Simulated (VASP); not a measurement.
# TaRu (Cmmm) in VASP: single point with r2SCAN

Aim: the single point of TaRu with r2SCAN.

Program: VASP 6.6.1. These are calculated values, not measurements. Logs are shortened: lines on timing, memory, paths and dates and some standing lists are left out, and cuts for length are marked.

**1. The cell of the first run**

The structure is orthorhombic, space group Cmmm (No. 65). Conventional cell: a = 3.407 Å, b = 4.683 Å, c = 4.162 Å, α = 90.00°, β = 90.00°, γ = 90.00°. Within 3.5 Å of Ta (site symmetry mmm) lie 8 Ru at 2.69 to 3.13 Å and 6 Ta at 2.90 to 3.41 Å. Within 3.5 Å of Ru (site symmetry mmm) lie 8 Ta at 2.69 to 3.13 Å and 6 Ru at 2.90 to 3.41 Å.

**2. Single point, r2SCAN (strain +0.0300 x Voigt [1, 0, 0, 0, 0, 0])**

Input file POSCAR:

```
TaRu
1.0
    1.7037456600     -2.3416130000      0.0000000000
    1.7037456600      2.3416130000      0.0000000000
    0.0000000000      0.0000000000      4.1624230000
Ta Ru
1 1
Direct
    0.5000000000      0.5000000000      0.5000000000
    0.0000000000      0.0000000000      0.0000000000
```

Input file INCAR.step1:

```
SYSTEM = TaRu
PREC     = Accurate       ! precision mode
ENCUT    = 520            ! plane-wave cutoff, eV
ISMEAR   = 0              ! smearing method
SIGMA    = 0.15           ! smearing width, eV
LREAL    = .False.        ! projectors in reciprocal space
LASPH    = .True.         ! aspherical terms in the spheres
NELM     = 100            ! most SCF steps
NBANDS   = 20             ! bands
GGA      = PE             ! functional
ALGO     = Normal         ! electronic algorithm
EDIFF    = 1E-4           ! SCF threshold, eV
LWAVE    = .True.         ! write WAVECAR
LCHARG   = .False.        ! write CHGCAR
```

Input file INCAR.step2:

```
SYSTEM = TaRu
PREC     = Accurate       ! precision mode
ENCUT    = 520            ! plane-wave cutoff, eV
EDIFF    = 1E-6           ! SCF threshold, eV
ISMEAR   = 0              ! smearing method
SIGMA    = 0.15           ! smearing width, eV
LREAL    = .False.        ! projectors in reciprocal space
LASPH    = .True.         ! aspherical terms in the spheres
NELM     = 100            ! most SCF steps
ALGO     = Normal         ! electronic algorithm
ISIF     = 2              ! what is computed and relaxed
LWAVE    = .False.        ! write WAVECAR
LCHARG   = .False.        ! write CHGCAR
METAGGA  = R2SCAN         ! meta-GGA
LMIXTAU  = .True.       
NBANDS   = 20             ! bands
ISTART   = 1
```

Input file KPOINTS:

```
Automatic mesh
0
Gamma
  18 18 12
  0 0 0
```

Potentials or basis: VASP PAW PBE potentials, release 64 (Ta_pv, Ru_pv).

Run with:

```
> cat potpaw_PBE.64/Ta_pv/POTCAR potpaw_PBE.64/Ru_pv/POTCAR > POTCAR
> cp INCAR.step1 INCAR
> mpirun -np 1 vasp_std > vasp.out
> cp INCAR.step2 INCAR
> mpirun -np 1 vasp_std > vasp.out
```

OUTCAR:

```text
SYSTEM = TaRu
   PREC = Accurate
   ENCUT = 520
   EDIFF = 1E-6
   ISMEAR = 0
   LREAL = .False.
   LASPH = .True.
   NELM = 100
   ISIF = 2
   METAGGA = R2SCAN
   ISTART = 1

 ion  position               nearest neighbor table
   1  0.500  0.500  0.500-   2 2.69   2 2.69   2 2.69   2 2.69   2 3.13   2 3.13   2 3.13   2 3.13

   2  0.000  0.000  0.000-   1 2.69   1 2.69   1 2.69   1 2.69   1 3.13   1 3.13   1 3.13   1 3.13

  LATTYP: Found a base centered orthorhombic cell.
 ALAT       =     3.4074913200
 B/A-ratio  =     1.3743911753
 C/A-ratio  =     1.2215505805

  Lattice vectors:

 A1 = (   1.7037456600,  -2.3416130000,   0.0000000000)
 A2 = (   1.7037456600,   2.3416130000,   0.0000000000)
 A3 = (   0.0000000000,   0.0000000000,   4.1624230000)

Analysis of symmetry for initial positions (statically):
=====================================================================
 Subroutine PRICEL returns:
 Original cell was already a primitive cell.

 Routine SETGRP: Setting up the symmetry group for a
 base centered orthorhombic supercell.

 Subroutine GETGRP returns: Found  8 space group operations
 (whereof  8 operations were pure point group operations)
 out of a pool of  8 trial point group operations.

The static configuration has the point symmetry D_2h.

Analysis of symmetry for dynamics (positions and initial velocities):
=====================================================================
 Subroutine PRICEL returns:
 Original cell was already a primitive cell.

 Routine SETGRP: Setting up the symmetry group for a
 base centered orthorhombic supercell.

 Subroutine GETGRP returns: Found  8 space group operations
 (whereof  8 operations were pure point group operations)
 out of a pool of  8 trial point group operations.

The dynamic configuration has the point symmetry D_2h.

 Subroutine INISYM returns: Found  8 space group operations
 (whereof  8 operations are pure point group operations),
 and found     1 'primitive' translations

----------------------------------------------------------------------------------------

                                     Primitive cell

  volume of cell :      33.2121

  direct lattice vectors                    reciprocal lattice vectors
     1.703745660 -2.341613000  0.000000000     0.293471034 -0.213528025  0.000000000
     1.703745660  2.341613000  0.000000000     0.293471034  0.213528025  0.000000000
     0.000000000  0.000000000  4.162423000     0.000000000  0.000000000  0.240244684

  length of vectors
     2.895841970  2.895841970  4.162423000     0.362931764  0.362931764  0.240244684

[... 74 lines left out ...]
   ISPIN  =      1    spin polarized calculation?
   LNONCOLLINEAR =      F non collinear calculations
   LSORBIT =      F    spin-orbit coupling
   LASPH  =      T    aspherical Exc in radial PAW
   ENCUT  =  520.0 eV  38.22 Ry    6.18 a.u.   5.38  5.38  7.74*2*pi/ulx,y,z
   NELM   =    100;   NELMIN=  2; NELMDL=  0     # of ELM steps
   EDIFF  = 0.1E-05   stopping-criterion for ELM
   LREAL  =      F    real-space projection
[... 7 lines left out ...]
   TEBEG  =    0.0;   TEEND  =   0.0 temperature during run
   PSTRESS=    0.0 pullay stress
   NELECT =      25.0000    total number of electrons
   NUPDOWN=      -1.0000    fix difference up-down
   EMIN   =  10.00;   EMAX   =-10.00  energy-range for DOS
   EFERMI =   0.00;   METHOD = LEGACY
   ISMEAR =     0;   SIGMA  =   0.15  broadening in eV -4-tet -1-fermi 0-gaus
   EFERMI_NEDOS =   21; number of points for ismear=-14 and -15
   IALGO  =     38    algorithm
   IMIX   =      4    mixing-type and parameters
     AMIX     =   0.40;   BMIX     =  1.00
     AMIX_MAG =   1.60;   BMIX_MAG =  1.00
  volume/ion in A,a.u.               =      16.61       112.06
  Fermi-wavevector in a.u.,A,eV,Ry     =   1.489211  2.814200 30.174299  2.217748
  Thomas-Fermi vector in A             =   2.602148
   LORBIT       =      0    0 simple, 1 ext, 2 COOP (PROOUT), +10 PAW based schemes
   METAGGA = R2SCAN    functional components
   LHFCALC =     F    Hartree Fock is set to
   AEXX    =    0.0000 exact exchange contribution
   IVDW    =     0    specifies the selected vdW correction
   LEPSILON=     F    determine dielectric tensor
   LRPA    =     F    only Hartree local field effects (RPA)
 non-spin polarized calculation
 Gauss-broadening in eV      SIGMA  =   0.15
  energy-cutoff  :      520.00
  volume of cell :       33.21
 maximum number of plane-waves:       924
 NGX is ok and might be reduce to    24
   NGX = 11   NGY = 11   NGZ = 15

 number of electron      25.0000003 magnetization

 Free energy of the ion-electron system (eV)
  ---------------------------------------------------
  ext. energy  EPLUGINS =         0.00000000
  ---------------------------------------------------
  free energy    TOTEN  =       -74.27408885 eV

  energy without entropy =      -74.24831505  energy(sigma->0) =      -74.26120195

 E-fermi :   8.2055     XC(G=0): -14.1543

 val. band max:        8.2055030969   @ k =   0.4444   0.0000   0.0833
 cond. band min:       8.2080214795   @ k =  -0.3333   0.1667   0.2500
 fundamental gap:      0.0025183826
 Fermi energy:         8.2055131633

 k-point     1 :       0.0000    0.0000    0.0000
  band No.  band energies     occupation
      1     -35.8777      2.00000
      2     -35.6448      2.00000
      3     -35.5058      2.00000
      4     -27.5869      2.00000
      5     -27.1994      2.00000
      6     -27.0665      2.00000
[... 541 lines left out ...]
     19      17.2060      0.00000
     20      18.9552      0.00000

 [... further k-points ...]

------------------------ aborting loop because EDIFF is reached ----------------------------------------

  FORCE on cell =-STRESS in cart. coord.  units (eV):
  Direction    XX          YY          ZZ          XY          YZ          ZX
  --------------------------------------------------------------------------------------
  -------------------------------------------------------------------------------------
  Total       -2.1998720     -1.7932704     -2.7836661      0.0000000      0.0000000      0.0000000
  in kB     -106.1235824    -86.5087978   -134.2862764      0.0000000      0.0000000      0.0000000
  external PRESSURE =    -108.9728855 kB  Pullay stress =       0.0000000 kB

 VOLUME and BASIS-vectors are now :
 -----------------------------------------------------------------------------
  energy-cutoff  :      520.00
  volume of cell :       33.21
      direct lattice vectors                 reciprocal lattice vectors
     1.703745660 -2.341613000  0.000000000     0.293471034 -0.213528025  0.000000000
     1.703745660  2.341613000  0.000000000     0.293471034  0.213528025  0.000000000
     0.000000000  0.000000000  4.162423000     0.000000000  0.000000000  0.240244684

 POSITION                                       TOTAL-FORCE (eV/Angst)
 -----------------------------------------------------------------------------------
      1.70375      0.00000      2.08121         0.000000      0.000000      0.000000
      0.00000      0.00000      0.00000         0.000000      0.000000      0.000000
 -----------------------------------------------------------------------------------
    total drift:                                0.000000     -0.000000      0.000000

  FREE ENERGIE OF THE ION-ELECTRON SYSTEM (eV)
  ---------------------------------------------------
  free  energy   TOTEN  =       -74.2740888521 eV

  energy  without entropy=      -74.2483150486  energy(sigma->0) =      -74.26120195
```

OSZICAR.step1:

```text
N       E                     dE             d eps       ncg     rms          rms(c)
DAV:   1     0.228834214651E+03    0.22883E+03   -0.14169E+04 25496   0.128E+03
DAV:   2    -0.166675494850E+02   -0.24550E+03   -0.24008E+03 27816   0.394E+02
DAV:   3    -0.223592485086E+02   -0.56917E+01   -0.56208E+01 29812   0.615E+01
DAV:   4    -0.224060597071E+02   -0.46811E-01   -0.46751E-01 29772   0.560E+00
DAV:   5    -0.224070143772E+02   -0.95467E-03   -0.95438E-03 31984   0.672E-01    0.166E+01
DAV:   6    -0.215713684586E+02    0.83565E+00   -0.26534E+00 28916   0.127E+01    0.682E+00
DAV:   7    -0.217171630469E+02   -0.14579E+00   -0.51977E+00 28256   0.981E+00    0.606E+00
DAV:   8    -0.212964825350E+02    0.42068E+00   -0.22742E+00 28792   0.759E+00    0.848E-01
DAV:   9    -0.212931439247E+02    0.33386E-02   -0.23735E-02 30168   0.110E+00    0.192E-01
DAV:  10    -0.212931129594E+02    0.30965E-04   -0.65704E-04 31692   0.213E-01
   1 F= -.21293113E+02 E0= -.21279477E+02  d E =-.272727E-01
```

Run time: 16 min. Hardware: 1 thread of Intel Xeon 8259CL, shared host; peak memory 0.51 GiB.

What came out:

```
Free energy            : -74.2741 eV
Pressure               : -10.9 GPa
Band gap on the k mesh : zero (an odd number of electrons rules out a gap without spin polarisation)
```

Stress tensor (GPa, compression positive):
```
-10.61   0.00   0.00
  0.00  -8.65   0.00
  0.00   0.00 -13.43
```

Levels at points of the mesh, in eV from the Fermi level:
```tsv
k point	band 9	band 10	band 11	band 12	band 13	band 14	band 15	band 16	band 17	band 18
(0.00, 0.00, 0.00)	-3.74	-2.73	-1.39	-0.32	-0.31	1.27	2.55	3.90	3.96	5.94
(0.50, 0.00, 0.00)	-3.10	-2.78	-1.81	-1.43	-0.71	-0.12	3.04	3.42	3.74	7.97
(0.50, 0.50, 0.00)	-5.01	-4.28	0.52	1.22	2.06	3.29	4.24	5.20	6.56	7.19
(0.00, 0.00, 0.50)	-3.01	-1.84	-1.47	-1.11	-0.54	-0.47	0.38	2.32	3.02	3.37
(0.50, 0.00, 0.50)	-3.26	-2.91	-0.41	0.65	0.81	0.91	2.36	3.69	4.22	6.06
(0.50, 0.50, 0.50)	-3.62	-2.81	-2.24	-1.03	-0.05	1.27	2.08	6.45	7.01	7.91
```

Caveat: the cell differs from its parent crystal (strain +0.0300 x Voigt [1, 0, 0, 0, 0, 0]); the cell stands under tension; the PAW data sets were made with another functional, which shifts forces and pressure a little; spin-orbit coupling is left out, which moves the levels of the heavy elements.
